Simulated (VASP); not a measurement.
# YIn (P4/mmm) in VASP: further runs

YIn is run at these levels: PBEsol; tasks: single point.

Everything below comes from runs of VASP 6.6.1. Logs are shortened: lines on timing, memory, paths and dates and some standing lists are left out, and cuts for length are marked.

## Step 1: The cell of the first run

Symmetry: P4/mmm, No. 123, tetragonal system. The conventional cell has a = 3.725 Å, b = 3.725 Å, c = 3.474 Å, α = 90.00°, β = 90.00°, γ = 90.00°. Y (site symmetry 4/mmm) has 8 In at 3.15 Å and 6 Y at 3.47 to 3.72 Å within 4.2 Å. Within 4.2 Å of In (site symmetry 4/mmm) lie 8 Y at 3.15 Å and 6 In at 3.47 to 3.72 Å.

## Step 2: Single point, PBEsol (24.10 Å³/atom)

Input file INCAR:

```
PREC = Accurate
ENCUT = 520
EDIFF = 1E-6
ISMEAR = 0
SIGMA = 0.15
LREAL = False
LASPH = True
NELM = 100
ALGO = Fast
ISIF = 2
LWAVE = False
LCHARG = True
GGA = PS
LELF = True
LVHAR = True
NBANDS = 19
```

Input file KPOINTS:

```
regular mesh
0
Gamma
  14 14 14
```

Input file POSCAR:

```
YIn
1.0
    3.7245014295      0.0000000000      0.0000000000
    0.0000000000      3.7245014295      0.0000000000
    0.0000000000      0.0000000000      3.4742149335
Y In
1 1
Direct
    0.5000000000      0.5000000000      0.5000000000
    0.0000000000      0.0000000000      0.0000000000
```

Potentials or basis: VASP PAW PBE potentials, release 64 (Y_sv, In_d).

Run with:

```console
> cat potpaw_PBE.64/Y_sv/POTCAR potpaw_PBE.64/In_d/POTCAR > POTCAR
> mpirun -np 1 vasp_std > vasp.out
```

OUTCAR:

```text
PREC = Accurate
   ENCUT = 520
   EDIFF = 1E-6
   ISMEAR = 0
   LREAL = False
   LASPH = True
   NELM = 100
   ISIF = 2
   GGA = PS

 ion  position               nearest neighbor table
   1  0.500  0.500  0.500-   2 3.15   2 3.15   2 3.15   2 3.15   2 3.15   2 3.15   2 3.15   2 3.15

   2  0.000  0.000  0.000-   1 3.15   1 3.15   1 3.15   1 3.15   1 3.15   1 3.15   1 3.15   1 3.15

  LATTYP: Found a simple tetragonal cell.
 ALAT       =     3.7245014295
 C/A-ratio  =     0.9328000000

  Lattice vectors:

 A1 = (   3.7245014295,   0.0000000000,   0.0000000000)
 A2 = (   0.0000000000,   3.7245014295,   0.0000000000)
 A3 = (   0.0000000000,   0.0000000000,   3.4742149335)

Analysis of symmetry for initial positions (statically):
=====================================================================
 Subroutine PRICEL returns:
 Original cell was already a primitive cell.

 Routine SETGRP: Setting up the symmetry group for a
 simple tetragonal supercell.

 Subroutine GETGRP returns: Found 16 space group operations
 (whereof 16 operations were pure point group operations)
 out of a pool of 16 trial point group operations.

The static configuration has the point symmetry D_4h.

Analysis of symmetry for dynamics (positions and initial velocities):
=====================================================================
 Subroutine PRICEL returns:
 Original cell was already a primitive cell.

 Routine SETGRP: Setting up the symmetry group for a
 simple tetragonal supercell.

 Subroutine GETGRP returns: Found 16 space group operations
 (whereof 16 operations were pure point group operations)
 out of a pool of 16 trial point group operations.

The dynamic configuration has the point symmetry D_4h.

 Subroutine INISYM returns: Found 16 space group operations
 (whereof 16 operations are pure point group operations),
 and found     1 'primitive' translations

----------------------------------------------------------------------------------------

                                     Primitive cell

  volume of cell :      48.1940

[... 80 lines left out ...]
   ISTART =      0    job   : 0-new  1-cont  2-samecut
   ICHARG =      2    charge: 1-file 2-atom 10-const
   ISPIN  =      1    spin polarized calculation?
   LNONCOLLINEAR =      F non collinear calculations
   LSORBIT =      F    spin-orbit coupling
   LASPH  =      T    aspherical Exc in radial PAW
   ENCUT  =  520.0 eV  38.22 Ry    6.18 a.u.   6.93  6.93  6.46*2*pi/ulx,y,z
   NELM   =    100;   NELMIN=  2; NELMDL= -5     # of ELM steps
   EDIFF  = 0.1E-05   stopping-criterion for ELM
   LREAL  =      F    real-space projection
   EDIFFG = 0.1E-04   stopping-criterion for IOM
   NSW    =      0    number of steps for IOM
   IBRION =     -1    ionic relax: 0-MD 1-quasi-New 2-CG
   NFREE  =      0    steps in history (QN), initial steepest desc. (CG)
   ISIF   =      2    stress and relaxation
   ISYM   =      2    0-nonsym 1-usesym 2-fastsym
   POTIM  = 0.5000    time-step for ionic-motion
   TEBEG  =    0.0;   TEEND  =   0.0 temperature during run
   PSTRESS=    0.0 pullay stress
   NELECT =      24.0000    total number of electrons
   NUPDOWN=      -1.0000    fix difference up-down
   EMIN   =  10.00;   EMAX   =-10.00  energy-range for DOS
   EFERMI =   0.00;   METHOD = LEGACY
   ISMEAR =     0;   SIGMA  =   0.15  broadening in eV -4-tet -1-fermi 0-gaus
   EFERMI_NEDOS =   21; number of points for ismear=-14 and -15
   IALGO  =     68    algorithm
   IMIX   =      4    mixing-type and parameters
     AMIX     =   0.40;   BMIX     =  1.00
     AMIX_MAG =   1.60;   BMIX_MAG =  1.00
  volume/ion in A,a.u.               =      24.10       162.61
  Fermi-wavevector in a.u.,A,eV,Ry     =   1.297620  2.452147 22.909736  1.683818
  Thomas-Fermi vector in A             =   2.429001
   LORBIT       =      0    0 simple, 1 ext, 2 COOP (PROOUT), +10 PAW based schemes
   GGA     = PS    functional components
   LHFCALC =     F    Hartree Fock is set to
   AEXX    =    0.0000 exact exchange contribution
   IVDW    =     0    specifies the selected vdW correction
   LEPSILON=     F    determine dielectric tensor
   LRPA    =     F    only Hartree local field effects (RPA)
 non-spin polarized calculation
 RMM-DIIS sequential band-by-band and
 Gauss-broadening in eV      SIGMA  =   0.15
  energy-cutoff  :      520.00
  volume of cell :       48.19
 maximum number of plane-waves:      1318
 NGX is ok and might be reduce to    28
   NGX = 13   NGY = 13   NGZ = 13

 number of electron      24.0000010 magnetization

 Free energy of the ion-electron system (eV)
  ---------------------------------------------------
  ext. energy  EPLUGINS =         0.00000000
  ---------------------------------------------------
  free energy    TOTEN  =       -10.88333334 eV

  energy without entropy =      -10.87389081  energy(sigma->0) =      -10.87861208

 E-fermi :   6.6492     XC(G=0): -10.8303

 val. band max:        6.6445871755   @ k =   0.4286   0.0000   0.0714
 cond. band min:       6.6540163599   @ k =   0.5000   0.5000   0.1429
 fundamental gap:      0.0094291844
 Fermi energy:         6.6491728735

 k-point     1 :       0.0000    0.0000    0.0000
  band No.  band energies     occupation
      1     -35.9238      2.00000
      2     -15.9040      2.00000
      3     -15.9040      2.00000
      4     -15.7831      2.00000
      5      -7.8278      2.00000
      6      -7.7777      2.00000
[... 505 lines left out ...]
      6      -7.7253      2.00000
[... 11 lines left out ...]
     18      14.2869      0.00000
     19      14.9852      0.00000

 [... further k-points ...]

------------------------ aborting loop because EDIFF is reached ----------------------------------------

  FORCE on cell =-STRESS in cart. coord.  units (eV):
  Direction    XX          YY          ZZ          XY          YZ          ZX
  --------------------------------------------------------------------------------------
  -------------------------------------------------------------------------------------
  Total        1.0067391      1.0067391      1.5176856      0.0000000     -0.0000000      0.0000000
  in kB       33.4683680     33.4683680     50.4544444      0.0000000     -0.0000000      0.0000000
  external PRESSURE =      39.1303935 kB  Pullay stress =       0.0000000 kB

 VOLUME and BASIS-vectors are now :
 -----------------------------------------------------------------------------
  energy-cutoff  :      520.00
  volume of cell :       48.19
      direct lattice vectors                 reciprocal lattice vectors
     3.724501430  0.000000000  0.000000000     0.268492312  0.000000000  0.000000000
     0.000000000  3.724501430  0.000000000     0.000000000  0.268492312  0.000000000
     0.000000000  0.000000000  3.474214933     0.000000000  0.000000000  0.287834811

 POSITION                                       TOTAL-FORCE (eV/Angst)
 -----------------------------------------------------------------------------------
      1.86225      1.86225      1.73711         0.000000      0.000000      0.000000
      0.00000      0.00000      0.00000         0.000000      0.000000      0.000000
 -----------------------------------------------------------------------------------
    total drift:                               -0.000000      0.000000      0.000000

  FREE ENERGIE OF THE ION-ELECTRON SYSTEM (eV)
  ---------------------------------------------------
  free  energy   TOTEN  =       -10.8833333371 eV

  energy  without entropy=      -10.8738908138  energy(sigma->0) =      -10.87861208
```

It took 3 min on 1 thread of Intel Xeon 6975P-C (Granite Rapids), shared host; peak memory 0.4 GiB.

What came out:

* Free energy: -10.8833 eV
* Pressure: 3.9 GPa
* Band gap on the k mesh: zero (bands 12 and 13 overlap by 2.55 eV)

Stress tensor (GPa, compression positive):
```
3.35 0.00 0.00
0.00 3.35 0.00
0.00 0.00 5.05
```

Levels at points of the mesh, in eV from the Fermi level:
| k point | band 10 | band 11 | band 12 | band 13 | band 14 | band 15 |
| --- | --- | --- | --- | --- | --- | --- |
| (0.00, 0.00, 0.00) | -8.46 | -0.44 | -0.41 | 2.84 | 2.84 | 3.55 |
| (0.50, 0.00, 0.00) | -5.98 | -4.38 | -0.05 | 0.29 | 1.36 | 4.04 |
| (0.50, 0.50, 0.00) | -5.74 | -1.60 | -1.60 | -0.57 | 2.81 | 2.81 |
| (0.00, 0.00, 0.50) | -5.42 | -4.26 | 0.19 | 0.38 | 0.38 | 3.65 |
| (0.50, 0.00, 0.50) | -5.27 | -1.58 | -1.17 | -0.22 | 2.01 | 2.32 |
| (0.50, 0.50, 0.50) | -2.77 | -2.76 | -2.76 | -2.30 | 4.18 | 4.18 |

Caveat: the cell stands under pressure; the PAW data sets were made with another functional, which shifts forces and pressure a little; spin-orbit coupling is left out, which moves the levels of the heavy elements.

## Step 3: Single point, PBEsol (24.10 Å³/atom)

Input file INCAR:

```
SYSTEM = YIn
PREC     = Accurate       ! precision mode
ENCUT    = 520            ! plane-wave cutoff, eV
EDIFF    = 1E-6           ! SCF threshold, eV
ISMEAR   = 0              ! smearing method
SIGMA    = 0.15           ! smearing width, eV
LREAL    = .False.        ! projectors in reciprocal space
LASPH    = .True.         ! aspherical terms in the spheres
NELM     = 80             ! most SCF steps
ALGO     = Fast           ! electronic algorithm
ISIF     = 2              ! what is computed and relaxed
LWAVE    = .False.        ! write WAVECAR
LCHARG   = .False.        ! write CHGCAR
GGA      = PS             ! functional
NBANDS   = 19             ! bands
```

Input file KPOINTS:

```
regular mesh
0
Gamma
  14 14 14
  0 0 0
```

Input file POSCAR:

```
YIn
1.0
    3.2408855052      0.0000000000      0.0000000000
    0.0000000000      3.2408855052      0.0000000000
    0.0000000000      0.0000000000      4.5884456983
Y In
1 1
Direct
    0.5000000000      0.5000000000      0.5000000000
    0.0000000000      0.0000000000      0.0000000000
```

Potentials or basis: VASP PAW PBE potentials, release 64 (Y_sv, In_d).

Run with:

```console
> cat potpaw_PBE.64/Y_sv/POTCAR potpaw_PBE.64/In_d/POTCAR > POTCAR
> mpirun -np 1 vasp_std > vasp.out
```

Run time: 2.7 min. Hardware: 1 thread of Intel Xeon 6975P-C (Granite Rapids), shared host; peak memory 0.41 GiB.

It converged, with:

```yaml
Free_energy: -10.8522 eV
Pressure: 2.9 GPa
Band_gap_on_the_k_mesh: zero (bands 12 and 13 overlap by 1.84 eV)
```

Stress tensor (GPa, compression positive):
```
 4.32  0.00  0.00
 0.00  4.32  0.00
 0.00  0.00 -0.01
```

Levels at points of the mesh, in eV from the Fermi level:
```csv
k point,band 10,band 11,band 12,band 13,band 14,band 15
"(0.00, 0.00, 0.00)",-8.44,-1.22,-0.38,-0.11,3.98,3.98
"(0.50, 0.00, 0.00)",-4.85,-3.95,-1.58,0.13,2.55,4.31
"(0.50, 0.50, 0.00)",-3.71,-0.59,-0.59,0.97,1.02,1.02
"(0.00, 0.00, 0.50)",-7.12,-4.53,-0.37,1.45,2.60,2.60
"(0.50, 0.00, 0.50)",-5.45,-2.33,-0.68,-0.57,2.89,3.01
"(0.50, 0.50, 0.50)",-2.56,-2.24,-2.24,-1.34,3.46,4.17
```

Caveat: the PAW data sets were made with another functional, which shifts forces and pressure a little; spin-orbit coupling is left out, which moves the levels of the heavy elements.

## Step 4: Single point, PBEsol (24.10 Å³/atom)

Input file INCAR:

```
PREC = Accurate ; ENCUT = 520
EDIFF = 1E-6 ; ISMEAR = 0
SIGMA = 0.15 ; LREAL = F
LASPH = T ; NELM = 80
ALGO = Fast ; ISIF = 2
LWAVE = F ; LCHARG = F
GGA = PS ; NBANDS = 19
```

Input file KPOINTS:

```
Automatic mesh
0
Gamma
  14 14 14
```

Input file POSCAR:

```
YIn
1.0
    3.5557623680      0.0000000000      0.0000000000
    0.0000000000      3.5557623680      0.0000000000
    0.0000000000      0.0000000000      3.8117772585
Y In
1 1
Direct
    0.5000000000      0.5000000000      0.5000000000
    0.0000000000      0.0000000000      0.0000000000
```

Run with:

```console
> cat potpaw_PBE.64/Y_sv/POTCAR potpaw_PBE.64/In_d/POTCAR > POTCAR
> mpirun -np 1 vasp_std > vasp.out
```

Wall time 3.4 min (1 thread of Intel Xeon 6975P-C (Granite Rapids), shared host); peak memory 0.41 GiB.

It converged, with:

* Free energy: -10.8897 eV
* Pressure: 3.9 GPa
* Band gap on the k mesh: zero (bands 12 and 13 overlap by 2.59 eV)

Stress tensor (GPa, compression positive):
```
3.99 0.00 0.00
0.00 3.99 0.00
0.00 0.00 3.76
```

Levels at points of the mesh, in eV from the Fermi level:
```tsv
k point	band 10	band 11	band 12	band 13	band 14	band 15
(0.00, 0.00, 0.00)	-8.45	-0.46	-0.37	2.43	3.74	3.74
(0.50, 0.00, 0.00)	-5.61	-4.30	0.04	0.10	1.05	3.80
(0.50, 0.50, 0.00)	-5.12	-1.30	-1.30	-0.12	1.99	1.99
(0.00, 0.00, 0.50)	-6.13	-4.40	-0.08	0.97	0.97	4.15
(0.50, 0.00, 0.50)	-5.56	-1.70	-1.31	-0.43	2.46	2.72
(0.50, 0.50, 0.50)	-2.75	-2.75	-2.74	-2.29	4.11	4.38
```

Caveat: the cell stands under pressure; the PAW data sets were made with another functional, which shifts forces and pressure a little; spin-orbit coupling is left out, which moves the levels of the heavy elements.

## Step 5: Overview

```csv
cell,gap on the mesh (eV),pressure (GPa)
"a = 3.725, b = 3.725, c = 3.474 Å, 2 atoms",none,3.9
"a = 3.241, b = 3.241, c = 4.588 Å, 2 atoms",none,2.9
"a = 3.556, b = 3.556, c = 3.812 Å, 2 atoms",none,3.9
```

Alike in all rows: task single point; level PBEsol; potentials or basis VASP PAW PBE potentials, release 64 (Y_sv, In_d); no spin polarisation; k mesh 14 × 14 × 14; cutoff (eV) 520; smearing gaussian 0.15 eV.

Caveats: the PAW data sets were made with another functional, which shifts forces and pressure a little; spin-orbit coupling is left out, which moves the levels of the heavy elements; the cell stands under pressure (at least some runs).

Absolute energies hang on the potentials; compare differences alone.
